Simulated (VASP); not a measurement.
# SrCaH2Br2 (P4mm) in VASP: single point with PBE

Aim: the single point of SrCaH2Br2 with PBE.

All numbers are computed with VASP 6.6.1; they aren't measurements. Logs are shortened: lines on timing, memory, paths and dates and some standing lists are left out, and cuts for length are marked.

### 1 The cell of the first run

It takes space group P4mm (No. 99, tetragonal). The conventional cell has a = 3.980 Å, b = 3.980 Å, c = 8.648 Å, α = 90.00°, β = 90.00°, γ = 90.00°. Sr (site symmetry 4mm) has 4 H at 2.45 Å and 4 Br at 3.14 Å within 3.2 Å. Within 4.1 Å of Br (site symmetry 4mm) lie 4 Ca at 3.10 Å and 4 H at 3.26 Å and 4 Br at 3.98 Å and 1 Sr at 4.01 Å. Within 4.1 Å of Br (site symmetry 4mm) lie 4 Sr at 3.14 Å and 4 H at 3.46 Å and 4 Br at 3.98 Å and 1 Ca at 4.10 Å. Within 3.2 Å of Ca (site symmetry 4mm) lie 4 H at 2.36 Å and 4 Br at 3.10 Å. H (site symmetry 2mm) has 2 Ca at 2.36 Å and 2 Sr at 2.45 Å and 4 H at 2.81 Å within 3.1 Å.

### 2 Single point, PBE

Input file INCAR:

```
PREC = Accurate ; ENCUT = 520
EDIFF = 1E-6 ; ISMEAR = 0
SIGMA = 0.01 ; LREAL = False
LASPH = True ; NELM = 80
ALGO = Normal ; ISIF = 2
LWAVE = False ; LCHARG = True
GGA = PE ; LELF = True
LVHAR = True ; NBANDS = 27
```

Input file KPOINTS:

```
regular mesh
0
Gamma
  6 6 3
```

Input file POSCAR:

```
SrCaH2Br2
1.0
    3.9797018762      0.0000000000      0.0000000000
    0.0000000000      3.9797018762      0.0000000000
    0.0000000000      0.0000000000      8.6479843859
Sr Br Ca H
1 2 1 2
Direct
    0.5000000000      0.0000000000      0.8423588828
    0.5000000000      0.0000000000      0.3060617259
    0.0000000000      0.5000000000      0.6809321646
    0.0000000000      0.5000000000      0.1546879320
    0.5000000000      0.5000000000      0.0079796473
    0.0000000000      0.0000000000      0.0079796473
```

Potentials or basis: VASP PAW PBE potentials, release 64 (Sr_sv, Br, Ca_sv, H).

Run with:

```
$ cat potpaw_PBE.64/Sr_sv/POTCAR potpaw_PBE.64/Br/POTCAR potpaw_PBE.64/Ca_sv/POTCAR potpaw_PBE.64/H/POTCAR > POTCAR
$ mpirun -np 1 vasp_std > vasp.out
```

OUTCAR:

```text
PREC = Accurate
   ENCUT = 520
   EDIFF = 1E-6
   ISMEAR = 0
   LREAL = False
   LASPH = True
   NELM = 80
   ISIF = 2
   GGA = PE

 ion  position               nearest neighbor table
   1  0.500  0.000  0.842-   5 2.45   6 2.45   5 2.45   6 2.45   3 3.14   3 3.14   3 3.14   3 3.14
                             4 3.90   4 3.90   4 3.90   4 3.90
   2  0.500  0.000  0.306-
   3  0.000  0.500  0.681-   1 3.14   1 3.14   1 3.14   1 3.14
   4  0.000  0.500  0.155-   1 3.90   1 3.90   1 3.90   1 3.90
   5  0.500  0.500  0.008-   1 2.45   1 2.45
   6  0.000  0.000  0.008-   1 2.45   1 2.45

  LATTYP: Found a simple tetragonal cell.
 ALAT       =     3.9797018762
 C/A-ratio  =     2.1730231698

  Lattice vectors:

 A1 = (   3.9797018762,   0.0000000000,   0.0000000000)
 A2 = (   0.0000000000,   3.9797018762,   0.0000000000)
 A3 = (   0.0000000000,   0.0000000000,   8.6479843859)

Analysis of symmetry for initial positions (statically):
=====================================================================
 Subroutine PRICEL returns:
 Original cell was already a primitive cell.

 Routine SETGRP: Setting up the symmetry group for a
 simple tetragonal supercell.

 Subroutine GETGRP returns: Found  8 space group operations
 (whereof  4 operations were pure point group operations)
 out of a pool of 16 trial point group operations.

The static configuration has the point symmetry C_2v.
 The point group associated with its full space group is C_4v.

Analysis of symmetry for dynamics (positions and initial velocities):
=====================================================================
 Subroutine PRICEL returns:
 Original cell was already a primitive cell.

 Routine SETGRP: Setting up the symmetry group for a
 simple tetragonal supercell.

 Subroutine GETGRP returns: Found  8 space group operations
 (whereof  4 operations were pure point group operations)
 out of a pool of 16 trial point group operations.

The dynamic configuration has the point symmetry C_2v.
 The point group associated with its full space group is C_4v.

 Subroutine INISYM returns: Found  8 space group operations
 (whereof  4 operations are pure point group operations),
 and found     1 'primitive' translations

----------------------------------------------------------------------------------------

                                     Primitive cell

  volume of cell :     136.9670

  direct lattice vectors                    reciprocal lattice vectors
     3.979701876  0.000000000  0.000000000     0.251275103  0.000000000  0.000000000
     0.000000000  3.979701876  0.000000000     0.000000000  0.251275103  0.000000000
     0.000000000  0.000000000  8.647984386     0.000000000  0.000000000  0.115633881

  length of vectors
     3.979701876  3.979701876  8.647984386     0.251275103  0.251275103  0.115633881

  position of ions in fractional coordinates (direct lattice)
     0.500000000  0.000000000  0.842358883
     0.500000000  0.000000000  0.306061726
     0.000000000  0.500000000  0.680932165
     0.000000000  0.500000000  0.154687932
     0.500000000  0.500000000  0.007979647
     0.000000000  0.000000000  0.007979647

  ion indices of the primitive-cell ions
   primitive index   ion index
                 1           1
                 2           2
                 3           3
                 4           4
                 5           5
                 6           6

----------------------------------------------------------------------------------------

 KPOINTS: regular mesh

Automatic generation of k-mesh.
 Grid dimensions read from file:
 generate k-points for:    6    6    3

 Generating k-lattice:

  Cartesian coordinates                     Fractional coordinates (reciprocal lattice)
     0.041879184  0.000000000  0.000000000     0.166666667  0.000000000  0.000000000
     0.000000000  0.041879184  0.000000000     0.000000000  0.166666667  0.000000000
     0.000000000  0.000000000  0.038544627     0.000000000  0.000000000  0.333333333

  Length of vectors
     0.041879184  0.041879184  0.038544627

  Shift w.r.t. Gamma in fractional coordinates (k-lattice)
     0.000000000  0.000000000  0.000000000

 Subroutine IBZKPT returns following result:
 ===========================================

 Found     20 irreducible k-points:

 Following reciprocal coordinates:
            Coordinates               Weight
  0.000000  0.000000  0.000000      1.000000
  0.166667  0.000000  0.000000      4.000000
  0.333333  0.000000  0.000000      4.000000
  0.500000  0.000000  0.000000      2.000000
  0.166667  0.166667  0.000000      4.000000
  0.333333  0.166667  0.000000      8.000000
[... 12 lines left out ...]
  0.500000  0.333333  0.333333      8.000000
  0.500000  0.500000  0.333333      2.000000
   k-points           NKPTS =     20   k-points in BZ     NKDIM =     20   number of bands    NBANDS=     27
   number of dos      NEDOS =    301   number of ions     NIONS =      6
   total plane-waves  NPLWV =  57600
   dimension x,y,z NGX =    30 NGY =   30 NGZ =   64
   dimension x,y,z NGXF=    60 NGYF=   60 NGZF=  128
   ions per type =               1   2   1   2
   NGX,Y,Z   is equivalent  to a cutoff of  12.53, 12.53, 12.30 a.u.
   NGXF,Y,Z  is equivalent  to a cutoff of  25.06, 25.06, 24.61 a.u.
 SYSTEM =  unknown system
   PREC   = accura    normal or accurate (medium, high low for compatibility)
   ISTART =      0    job   : 0-new  1-cont  2-samecut
   ICHARG =      2    charge: 1-file 2-atom 10-const
   ISPIN  =      1    spin polarized calculation?
   LNONCOLLINEAR =      F non collinear calculations
   LSORBIT =      F    spin-orbit coupling
   LASPH  =      T    aspherical Exc in radial PAW
   ENCUT  =  520.0 eV  38.22 Ry    6.18 a.u.   7.40  7.40 16.08*2*pi/ulx,y,z
   NELM   =     80;   NELMIN=  2; NELMDL= -5     # of ELM steps
   EDIFF  = 0.1E-05   stopping-criterion for ELM
   LREAL  =      F    real-space projection
   EDIFFG = 0.1E-04   stopping-criterion for IOM
   NSW    =      0    number of steps for IOM
   IBRION =     -1    ionic relax: 0-MD 1-quasi-New 2-CG
   NFREE  =      0    steps in history (QN), initial steepest desc. (CG)
   ISIF   =      2    stress and relaxation
   ISYM   =      2    0-nonsym 1-usesym 2-fastsym
   POTIM  = 0.5000    time-step for ionic-motion
   TEBEG  =    0.0;   TEEND  =   0.0 temperature during run
   PSTRESS=    0.0 pullay stress
   NELECT =      36.0000    total number of electrons
   NUPDOWN=      -1.0000    fix difference up-down
   EMIN   =  10.00;   EMAX   =-10.00  energy-range for DOS
   EFERMI =   0.00;   METHOD = LEGACY
   ISMEAR =     0;   SIGMA  =   0.01  broadening in eV -4-tet -1-fermi 0-gaus
   EFERMI_NEDOS =   21; number of points for ismear=-14 and -15
   IALGO  =     38    algorithm
   IMIX   =      4    mixing-type and parameters
     AMIX     =   0.40;   BMIX     =  1.00
     AMIX_MAG =   1.60;   BMIX_MAG =  1.00
  volume/ion in A,a.u.               =      22.83       154.05
  Fermi-wavevector in a.u.,A,eV,Ry     =   1.048666  1.981691 14.962319  1.099699
  Thomas-Fermi vector in A             =   2.183597
   LORBIT       =      0    0 simple, 1 ext, 2 COOP (PROOUT), +10 PAW based schemes
   GGA     = PE    functional components
   LHFCALC =     F    Hartree Fock is set to
   AEXX    =    0.0000 exact exchange contribution
   IVDW    =     0    specifies the selected vdW correction
   LEPSILON=     F    determine dielectric tensor
   LRPA    =     F    only Hartree local field effects (RPA)
 non-spin polarized calculation
 Gauss-broadening in eV      SIGMA  =   0.01
  energy-cutoff  :      520.00
  volume of cell :      136.97
 maximum number of plane-waves:      3736
 NGX is ok and might be reduce to    30
   NGX = 15   NGY = 15   NGZ = 33

 number of electron      35.9999989 magnetization

 Free energy of the ion-electron system (eV)
  ---------------------------------------------------
  ext. energy  EPLUGINS =         0.00000000
  ---------------------------------------------------
  free energy    TOTEN  =       -21.72408146 eV

  energy without entropy =      -21.72408146  energy(sigma->0) =      -21.72408146

 E-fermi :   0.1526     XC(G=0):  -8.3448

 val. band max:        0.0040923597   @ k =   0.1667   0.0000   0.3333
 cond. band min:       4.1620382268   @ k =   0.5000   0.5000   0.0000
 fundamental gap:      4.1579458671
 Fermi energy:         0.1525764051

 k-point     1 :       0.0000    0.0000    0.0000
  band No.  band energies     occupation
      1     -38.9760      2.00000
      2     -32.9773      2.00000
      3     -20.0336      2.00000
      4     -19.9259      2.00000
      5     -19.9259      2.00000
      6     -15.1605      2.00000
[... 19 lines left out ...]
     26       6.6319      0.00000
     27       6.9594      0.00000

 k-point     2 :       0.1667    0.0000    0.0000
  band No.  band energies     occupation
      1     -38.9750      2.00000
      2     -32.9737      2.00000
      3     -20.0301      2.00000
      4     -19.9482      2.00000
      5     -19.9240      2.00000
      6     -15.1540      2.00000
[... 19 lines left out ...]
     26       6.8014      0.00000
     27       7.3818      0.00000

 k-point     3 :       0.3333    0.0000    0.0000
  band No.  band energies     occupation
      1     -38.9729      2.00000
      2     -32.9665      2.00000
      3     -20.0232      2.00000
      4     -19.9922      2.00000
      5     -19.9202      2.00000
      6     -15.2678      2.00000
[... 474 lines left out ...]
      1     -38.9689      2.00000
      2     -32.9527      2.00000
      3     -20.0116      2.00000
      4     -19.9986      2.00000
      5     -19.9748      2.00000
      6     -15.2069      2.00000
[... 19 lines left out ...]
     26       7.5217      0.00000
     27       7.6450      0.00000

 k-point    20 :       0.5000    0.5000    0.3333
  band No.  band energies     occupation
      1     -38.9679      2.00000
      2     -32.9493      2.00000
      3     -20.0089      2.00000
      4     -19.9934      2.00000
      5     -19.9934      2.00000
      6     -15.1540      2.00000
[... 19 lines left out ...]
     26       7.3942      0.00000
     27       8.0545      0.00000

------------------------ aborting loop because EDIFF is reached ----------------------------------------

  FORCE on cell =-STRESS in cart. coord.  units (eV):
  Direction    XX          YY          ZZ          XY          YZ          ZX
  --------------------------------------------------------------------------------------
  -------------------------------------------------------------------------------------
  Total        0.1058757      0.1058757      0.0812799      0.0000000      0.0000000      0.0000000
  in kB        1.2384851      1.2384851      0.9507747      0.0000000      0.0000000      0.0000000
  external PRESSURE =       1.1425816 kB  Pullay stress =       0.0000000 kB

 VOLUME and BASIS-vectors are now :
 -----------------------------------------------------------------------------
  energy-cutoff  :      520.00
  volume of cell :      136.97
      direct lattice vectors                 reciprocal lattice vectors
     3.979701876  0.000000000  0.000000000     0.251275103  0.000000000  0.000000000
     0.000000000  3.979701876  0.000000000     0.000000000  0.251275103  0.000000000
     0.000000000  0.000000000  8.647984386     0.000000000  0.000000000  0.115633881

 POSITION                                       TOTAL-FORCE (eV/Angst)
 -----------------------------------------------------------------------------------
      1.98985      0.00000      7.28471         0.000000      0.000000     -0.004646
      1.98985      0.00000      2.64682         0.000000      0.000000      0.007685
      0.00000      1.98985      5.88869         0.000000      0.000000     -0.015454
      0.00000      1.98985      1.33774         0.000000      0.000000      0.008749
      1.98985      1.98985      0.06901         0.000000      0.000000      0.001833
      0.00000      0.00000      0.06901         0.000000      0.000000      0.001833
 -----------------------------------------------------------------------------------
    total drift:                                0.000000      0.000000      0.000356

  FREE ENERGIE OF THE ION-ELECTRON SYSTEM (eV)
  ---------------------------------------------------
  free  energy   TOTEN  =       -21.7240814615 eV

  energy  without entropy=      -21.7240814615  energy(sigma->0) =      -21.72408146
```

It took 67 s on 1 thread of Intel Xeon Platinum 8488C (Sapphire Rapids), shared host; peak memory 0.28 GiB.

Results:

- Free energy: -21.7241 eV
- Pressure: 0.1 GPa
- Largest force: 0.015 eV/Å
- Band gap on the k mesh: 4.16 eV (least direct gap 4.26 eV)

Forces on the atoms (eV/Å):
```
Sr   0.000  0.000 -0.005
Br   0.000  0.000  0.008
Br   0.000  0.000 -0.015
Ca   0.000  0.000  0.009
H    0.000  0.000  0.002
H    0.000  0.000  0.002
```

Levels at points of the mesh, in eV from the valence-band top:
| k point | band 16 | band 17 | band 18 | band 19 | band 20 | band 21 |
| --- | --- | --- | --- | --- | --- | --- |
| (0.00, 0.00, 0.00) | -0.71 | -0.68 | -0.02 | 4.28 | 5.09 | 5.44 |
| (0.50, 0.00, 0.00) | -0.75 | -0.33 | -0.07 | 4.68 | 4.83 | 5.59 |
| (0.50, 0.50, 0.00) | -1.11 | -0.66 | -0.66 | 4.16 | 4.63 | 6.77 |
